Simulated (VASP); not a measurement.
# LaSi3Rh with and without spin-orbit coupling

What does spin-orbit coupling change in LaSi3Rh, and what does it cost? All runs use LDA. Left out of this account: 1 further run (fields: a reference on another mesh). The start is a computed cell from the Materials Project.

Calculated with VASP 6.6.1; LDA; plane waves and PAW (La, Si, Rh_pv), in the first sound run; inputs show where later runs differ.

## 1. Starting point

It takes space group I4mm (No. 107, tetragonal). Conventional cell: a = 4.270 Å, b = 4.270 Å, c = 9.869 Å, α = 90.00°, β = 90.00°, γ = 90.00°. Nearest to La lie 12 Si at 3.14 to 3.36 Å and 5 Rh at 3.38 to 3.40 Å. Nearest to Si lie 1 Rh at 2.39 Å and 4 Si at 2.60 Å and 4 La at 3.14 Å. Nearest to Si lie 2 Rh at 2.38 Å and 6 Si at 2.60 to 3.02 Å and 4 La at 3.17 to 3.36 Å. Rh has 5 Si at 2.38 to 2.39 Å and 5 La at 3.38 to 3.40 Å nearest. Farther neighbours are not listed.

Coordinates:

```xyz
5
Lattice="0.0000 -4.2697 0.0000 -4.2697 0.0000 0.0000 2.1349 -2.1349 -4.9346" Properties=species:S:1:pos:R:3 pbc="T T T"
La    0.0000   -4.2697   -0.0049
Si   -2.1349   -2.1349   -0.8692
Si    0.0000   -2.1349   -2.3487
Si   -2.1349   -4.2697   -2.3487
Rh    0.0000   -4.2697   -3.4095
```

## 2. Bands along the symmetry lines (LDA)

The mesh alone shows little of the dispersion and can miss band extrema, so KPOINTS_OPT adds a path through the symmetry points after the self-consistent cycle. LDA, the lowest rung, knows the local density alone.

INCAR

```
SYSTEM = LaSi3Rh
PREC = Accurate
ENCUT = 400
EDIFF = 1E-06
NELM = 100
ISMEAR = -1
SIGMA = 0.05
LREAL = .FALSE.
ALGO = Normal
GGA = CA
NBANDS = 34
LASPH = .TRUE.
LORBIT = 11
LWAVE = .FALSE.
LCHARG = .FALSE.
KPAR = 4
```

POSCAR

```
LaSi3Rh
1.0
    0.0000000000     -4.2697357800      0.0000000000
   -4.2697357800      0.0000000000      0.0000000000
    2.1348678900     -2.1348678900     -4.9346317700
La Si Rh
1 3 1
Direct
    0.9994988900      0.0005011100      0.0010022200
    0.4119316800      0.5880683200      0.1761366400
    0.2620189200      0.2379810800      0.4759621600
    0.7620189200      0.7379810800      0.4759621600
    0.6545305800      0.3454694200      0.6909388400
```

KPOINTS

```
Automatic mesh
0
Gamma
7 7 7
0 0 0
```

KPOINTS_OPT

```
Line mode
16
Line-mode
Reciprocal
  0.00000000   0.00000000   0.00000000 GAMMA
  0.50000000  -0.50000000   0.50000000 X

  0.50000000  -0.50000000   0.50000000 X
  0.59358420  -0.40641580   0.50000000 Y

  0.59358420  -0.40641580   0.50000000 Y
  0.59358420   0.00000000   0.29679210 S

  0.59358420   0.00000000   0.29679210 S
  0.00000000   0.00000000   0.00000000 GAMMA

  0.00000000   0.00000000   0.00000000 GAMMA
  0.00000000   0.00000000  -0.50000000 Z

  0.00000000   0.00000000  -0.50000000 Z
  0.40641580   0.00000000  -0.29679210 S1

  0.40641580   0.00000000  -0.29679210 S1
  0.50000000   0.00000000   0.00000000 N

  0.50000000   0.00000000   0.00000000 N
  0.50000000  -0.50000000   0.25000000 P

  0.50000000  -0.50000000   0.25000000 P
  0.40641580  -0.40641580  -0.09358420 Y1

  0.40641580  -0.40641580  -0.09358420 Y1
  0.00000000   0.00000000  -0.50000000 Z

  0.50000000  -0.50000000   0.50000000 X
  0.50000000  -0.50000000   0.25000000 P
```

PAW data sets: La, Si and Rh_pv (LDA family, release 64).

Command:

```console
$ mpirun -np 4 vasp_std
```

What it wrote:

```text
[banner, memory and clock lines left out]
running    4 mpi-ranks, on    1 nodes
 distrk:  each k-point on    1 cores,    4 groups
 distr:  one band on    1 cores,    1 groups

 POSCAR found type information on POSCAR LaSiRh
 POSCAR found :  3 types and       5 ions
 LDA part: xc-table for (Slater(with rela. corr.)+CA(PZ))
 , standard interpolation
 POSCAR, INCAR and KPOINTS ok, starting setup
 FFT: planning ... GRIDC
 FFT: planning ... GRID_SOFT
 FFT: planning ... GRID
 WAVECAR not read
 entering main loop
       N       E                     dE             d eps       ncg     rms          rms(c)
DAV:   1     0.226761909918E+03    0.22676E+03   -0.14764E+04  3498   0.119E+03
DAV:   2    -0.110191932016E+02   -0.23778E+03   -0.21207E+03  2814   0.260E+02
DAV:   3    -0.357498890598E+02   -0.24731E+02   -0.22639E+02  3304   0.821E+01
DAV:   4    -0.374886917908E+02   -0.17388E+01   -0.17213E+01  4776   0.211E+01
DAV:   5    -0.375293150361E+02   -0.40623E-01   -0.40530E-01  3720   0.249E+00    0.127E+01
DAV:   6    -0.373483772239E+02    0.18094E+00   -0.81279E+00  3872   0.180E+01    0.586E+00
DAV:   7    -0.366991222930E+02    0.64925E+00   -0.27799E+00  3848   0.120E+01    0.397E+00
DAV:   8    -0.366547619693E+02    0.44360E-01   -0.35291E-01  3704   0.250E+00    0.922E-01
DAV:   9    -0.366425045706E+02    0.12257E-01   -0.64051E-02  3944   0.163E+00    0.310E-01
DAV:  10    -0.366419289991E+02    0.57557E-03   -0.51857E-03  3704   0.437E-01    0.140E-01
DAV:  11    -0.366418808015E+02    0.48198E-04   -0.49461E-04  4232   0.108E-01    0.579E-02
DAV:  12    -0.366418814984E+02   -0.69686E-06   -0.31775E-05  4248   0.295E-02    0.174E-02
DAV:  13    -0.366418811400E+02    0.35843E-06   -0.39227E-06  3264   0.117E-02
   1 F= -.36641881E+02 E0= -.36634059E+02  d E =-.156441E-01
 Start KPOINTS_OPT (optional k-point list driver)
k-point batch [1-40\176]
       N       E                     dE             ncg
DAV:   1     0.366213718545E+04   -0.32259E+05     3480
DAV:   2    -0.603893659361E+04   -0.97011E+04     2780
DAV:   3    -0.705042266206E+04   -0.10115E+04     3408
DAV:   4    -0.711763979855E+04   -0.67217E+02     4800
DAV:   5    -0.711916109343E+04   -0.15213E+01     3760
DAV:   6    -0.711928609720E+04   -0.12500E+00     4904
DAV:   7    -0.711928792353E+04   -0.18263E-02     3808
DAV:   8    -0.711928800508E+04   -0.81550E-04     4568
DAV:   9    -0.711928800730E+04   -0.22181E-05     2496
DAV:  10    -0.711928800762E+04   -0.31855E-06     2384
[...]
k-point batch [161-176\176]
       N       E                     dE             ncg
DAV:   1     0.232459714489E+05   -0.16676E+05     1408
DAV:   2     0.193895067253E+05   -0.38565E+04     1150
DAV:   3     0.189929797653E+05   -0.39653E+03     1368
DAV:   4     0.189687951799E+05   -0.24185E+02     1840
DAV:   5     0.189678494487E+05   -0.94573E+00     1576
DAV:   6     0.189678079020E+05   -0.41547E-01     1920
DAV:   7     0.189678068011E+05   -0.11009E-02     1584
DAV:   8     0.189678067838E+05   -0.17342E-04     1712
DAV:   9     0.189678067833E+05   -0.42456E-06     1032
```

Wall time 41 s (4 MPI ranks of Intel Xeon 6975P-C (Granite Rapids), shared host); peak memory 1.1 GiB.

Lines that name or quote the potential files are left out of all logs, and their timing lines are given in words.

OUTCAR, selected parts (step 2):

```text
ion  position               nearest neighbor table
   1  0.999  0.001  0.001-   2 3.14   2 3.14   2 3.14   2 3.14   4 3.17   3 3.17   4 3.17   3 3.17
                             4 3.36   3 3.36   3 3.36   4 3.36   5 3.38   5 3.38   5 3.38   5 3.38
   2  0.412  0.588  0.176-   5 2.39   3 2.60   4 2.60   3 2.60   4 2.60   1 3.14   1 3.14   1 3.14
                             1 3.14
   3  0.262  0.238  0.476-   5 2.38   5 2.38   2 2.60   2 2.60   4 3.02   4 3.02   4 3.02   4 3.02
                             1 3.17   1 3.17   1 3.36   1 3.36
   4  0.762  0.738  0.476-   5 2.38   5 2.38   2 2.60   2 2.60   3 3.02   3 3.02   3 3.02   3 3.02
                             1 3.17   1 3.17   1 3.36   1 3.36
   5  0.655  0.345  0.691-   3 2.38   4 2.38   3 2.38   4 2.38   2 2.39   1 3.38   1 3.38   1 3.38
                             1 3.38   1 3.40

  LATTYP: Found a body centered tetragonal cell.
 ALAT       =     4.2697357800
 C/A-ratio  =     2.3114459649

 Subroutine GETGRP returns: Found  8 space group operations
 (whereof  8 operations were pure point group operations)

The static configuration has the point symmetry C_4v.

 Found     40 irreducible k-points:

   k-points           NKPTS =     40   k-points in BZ     NKDIM =     40   number of bands    NBANDS=     34

   dimension x,y,z NGX =    28 NGY =   28 NGZ =   40
   dimension x,y,z NGXF=    56 NGYF=   56 NGZF=   80

   ENCUT  =  400.0 eV  29.40 Ry    5.42 a.u.   6.96  6.96  9.43*2*pi/ulx,y,z

   NELECT =      38.0000    total number of electrons

 k-points in reciprocal lattice and weights: Automatic mesh
   0.00000000  0.00000000  0.00000000       0.003
   0.14285714  0.00000000  0.00000000       0.023
   0.28571429  0.00000000  0.00000000       0.023
   0.42857143  0.00000000  0.00000000       0.023
   0.14285714  0.14285714  0.00000000       0.012
   0.28571429  0.14285714  0.00000000       0.047
   0.42857143  0.14285714 -0.00000000       0.047
  -0.42857143  0.14285714  0.00000000       0.047
  -0.28571429  0.14285714  0.00000000       0.047
[...]
0.00000000  0.00000000  0.42857143       0.006
  -0.14285714  0.00000000  0.42857143       0.012

 average (electrostatic) potential at core
       1 -94.0232       2 -81.2493       3 -81.4821       4 -81.4821       5 -73.0457

 E-fermi :   9.6237

 k-point     1 :       0.0000    0.0000    0.0000
  band No.  band energies     occupation
    ...
     14       6.4203      2.00000
     15       6.6802      2.00000
     16       7.0859      2.00000
     17       7.9396      2.00000
     18       7.9396      2.00000
     19       9.9099      0.00652
     20       9.9099      0.00652
     21      10.8768      0.00000
     22      11.0320      0.00000
     23      11.7213      0.00000
    ...

 k-point     2 :       0.1429    0.0000    0.0000
  band No.  band energies     occupation
    ...
     16       7.1064      2.00000
     17       8.0136      2.00000
     18       8.1770      2.00000
     19       9.1513      1.99984
     20       9.4606      1.92626
     21      10.9267      0.00000
     22      11.3158      0.00000
     23      11.7716      0.00000
     24      11.7828      0.00000
     25      11.8435      0.00000
    ...

 k-point     3 :       0.2857    0.0000    0.0000
  band No.  band energies     occupation
    ...
     16       7.4915      2.00000
     17       7.8912      2.00000
     18       8.0932      2.00000
     19       8.7599      2.00000
     20       9.2388      1.99909
     21      11.0009      0.00000
     22      11.6889      0.00000
     23      11.7166      0.00000
     24      11.8238      0.00000
     25      11.9221      0.00000
    ...

  Total       -2.7185715     -2.7185715     -3.2076161      0.0000000      0.0000000      0.0000000
  in kB      -48.4166341    -48.4166341    -57.1263148      0.0000000      0.0000000      0.0000000
  external PRESSURE =     -51.3198610 kB  Pullay stress =       0.0000000 kB

  energy-cutoff  :      400.00
  volume of cell :       89.96
      direct lattice vectors                 reciprocal lattice vectors
     0.000000000 -4.269735780  0.000000000     0.000000000 -0.234206530  0.101324683
    -4.269735780  0.000000000  0.000000000    -0.234206530  0.000000000 -0.101324683
     2.134867890 -2.134867890 -4.934631770     0.000000000  0.000000000 -0.202649366

 POSITION                                       TOTAL-FORCE (eV/Angst)
 -----------------------------------------------------------------------------------
     -0.00000     -4.26974     -0.00495        -0.000000      0.000000     -0.092518
     -2.13487     -2.13487     -0.86917        -0.000000      0.000000      0.162909
      0.00000     -2.13487     -2.34870         0.000000     -0.000000     -0.049196
     -2.13487     -4.26974     -2.34870         0.000000     -0.000000     -0.049196
      0.00000     -4.26974     -3.40953         0.000000     -0.000000      0.028001
 -----------------------------------------------------------------------------------
    total drift:                               -0.000013      0.000013     -0.000161

  FREE ENERGIE OF THE ION-ELECTRON SYSTEM (eV)
  ---------------------------------------------------
  free  energy   TOTEN  =       -36.6418811400 eV

  energy  without entropy=      -36.6262370854  energy(sigma->0) =      -36.63405911

 total charge
# of ion       s       p       d       f       tot
--------------------------------------------------
    1        2.027   5.635   0.766   0.182   8.610
    2        0.786   0.864   0.000   0.000   1.650
    3        0.789   0.827   0.000   0.000   1.616
    4        0.789   0.827   0.000   0.000   1.616
    5        0.426   6.365   7.296   0.000  14.088
--------------------------------------------------
tot          4.817  14.517   8.063   0.182  27.579

[... 3 further parts left out ...]
```

Spin-orbit coupling is off here; with elements this heavy it splits and shifts levels by tenths of an eV or more. The cell is typed on its shortest vectors, so the axes of tensors and the coordinates of k-points follow the printed cell and not the standard setting. At this level the cell is under a tension of 5.1 GPa, so at these settings it is away from equilibrium.

This step gave:

| Quantity | Value |
| --- | --- |
| SCF cycles | 13 |
| electrons | 38 |
| bands | 34 |
| irreducible k-points | 40 |
| symmetry operations | 8 |
| free energy (TOTEN) | -36.64 eV |
| energy at zero smearing | -36.63 eV |
| Fermi energy | 9.624 eV |
| pressure | -5.132 GPa |
| metallic | yes |

Electronic bands along the path, in eV, zero at the Fermi level; # counts the bands kept:

| point | #9 | #10 | #11 | #12 | #13 | #14 | #15 | #16 |
| --- | --- | --- | --- | --- | --- | --- | --- | --- |
| Γ | -2.54 | -1.68 | -1.68 | 0.29 | 0.29 | 1.25 | 1.41 | 2.10 |
| 0.47 of the way | -2.31 | -1.93 | -1.36 | -1.00 | 0.31 | 1.65 | 2.04 | 2.15 |
| X | -2.63 | -2.57 | -2.06 | -1.78 | 1.86 | 1.96 | 2.13 | 2.32 |
| 0.47 of the way | -2.55 | -2.53 | -2.08 | -1.70 | 1.81 | 1.97 | 2.11 | 2.32 |
| Y | -2.51 | -2.24 | -2.06 | -1.49 | 1.65 | 1.98 | 2.04 | 2.26 |
| 0.47 of the way | -2.66 | -1.80 | -1.08 | -1.02 | 0.98 | 1.64 | 1.93 | 2.06 |
| S | -2.46 | -1.97 | -1.21 | -0.28 | 0.60 | 1.70 | 2.00 | 2.04 |
| 0.47 of the way | -2.06 | -1.82 | -1.42 | -1.09 | -0.90 | 1.69 | 2.10 | 2.17 |
| Γ | -2.54 | -1.68 | -1.68 | 0.29 | 0.29 | 1.25 | 1.41 | 2.10 |
| 0.53 of the way | -2.10 | -2.10 | -0.99 | 0.79 | 0.83 | 0.83 | 1.43 | 2.04 |
| Z | -2.37 | -2.19 | -0.19 | 0.80 | 0.80 | 1.43 | 1.49 | 1.99 |
| 0.53 of the way | -2.56 | -1.84 | 0.01 | 0.60 | 1.19 | 1.30 | 1.64 | 1.69 |
| S1 | -2.46 | -1.97 | -1.21 | -0.28 | 0.60 | 1.70 | 2.00 | 2.04 |
| 0.53 of the way | -2.22 | -2.21 | -1.37 | -0.43 | 0.22 | 1.60 | 1.89 | 2.13 |
| N | -2.49 | -2.06 | -1.29 | -0.48 | 0.04 | 1.47 | 1.82 | 2.16 |
| 0.53 of the way | -2.72 | -2.23 | -1.70 | -1.02 | 1.08 | 1.74 | 2.01 | 2.12 |
| P | -2.77 | -2.39 | -2.39 | -1.84 | 1.35 | 2.04 | 2.04 | 2.32 |
| 0.47 of the way | -2.61 | -2.47 | -2.21 | -1.70 | 1.55 | 1.98 | 2.09 | 2.30 |
| Y1 | -2.51 | -2.24 | -2.06 | -1.49 | 1.65 | 1.98 | 2.04 | 2.26 |
| 0.47 of the way | -2.76 | -0.82 | -0.36 | 0.00 | 0.24 | 0.79 | 1.86 | 1.98 |
| Z | -2.37 | -2.19 | -0.19 | 0.80 | 0.80 | 1.43 | 1.49 | 1.99 |
| jump to X | -2.63 | -2.57 | -2.06 | -1.78 | 1.86 | 1.96 | 2.13 | 2.32 |
| 0.53 of the way | -2.63 | -2.57 | -2.18 | -1.81 | 1.58 | 1.98 | 2.10 | 2.32 |
| P | -2.77 | -2.39 | -2.39 | -1.84 | 1.35 | 2.04 | 2.04 | 2.32 |

Of the projections kept (La, Si, Rh), the largest for each band there; the rest of the weight can lie on other orbitals:

| point | #9 | #10 | #11 | #12 | #13 | #14 | #15 | #16 |
| --- | --- | --- | --- | --- | --- | --- | --- | --- |
| Γ | Rh 0.83 | Rh 0.77 | Rh 0.77 | Si 0.47 | Si 0.47 | Si 0.55 | Rh 0.56 | La 0.99 |
| X | Rh 0.60 | Rh 0.81 | Rh 0.48 | Rh 0.79 | La 0.80 | La 0.95 | La 0.93 | La 0.99 |
| Y | Rh 0.81 | Rh 0.62 | Rh 0.82 | Rh 0.62 | La 0.79 | La 0.90 | La 0.93 | La 0.94 |
| S | Rh 0.55 | Si 0.40 | Si 0.52 | Rh 0.47 | Rh 0.50 | La 0.71 | La 0.83 | La 0.81 |
| Γ | Rh 0.83 | Rh 0.77 | Rh 0.77 | Si 0.47 | Si 0.47 | Si 0.55 | Rh 0.56 | La 0.99 |
| Z | Rh 0.59 | Rh 0.54 | Si 0.54 | La 0.73 | La 0.73 | La 0.67 | La 0.71 | La 1.00 |

Force by atom:

| atom | x (eV/Å) | y (eV/Å) | z (eV/Å) | size |
| --- | --- | --- | --- | --- |
| La1 | 0.000 | 0.000 | -0.093 | 0.093 |
| Si2 | 0.000 | 0.000 | 0.163 | 0.163 |
| Si3 | 0.000 | 0.000 | -0.049 | 0.049 |
| Si4 | 0.000 | 0.000 | -0.049 | 0.049 |
| Rh5 | 0.000 | 0.000 | 0.028 | 0.028 |

There is no gap at this level.

(Continued in part 2 of 4.)

[Lines on the potential files, build, host, timing and source positions are cut from VASP's logs without a mark.]

[Logs are printed without paths, hosts, clocks, repeated set-up lines and the standing remarks that a program may print on its own settings, such as how far it seeks lower states.]

[Hosts, paths, dates, database ids (printed as entryN), source tags and the programs' standing remarks are cut or masked in the printed files.]

[A measured line is paired with the nearest computed mode of its activity, which favours agreement.]

[In band tables of VASP the shares of atoms and orbitals are scaled to a sum of 1 inside the atoms' spheres.]
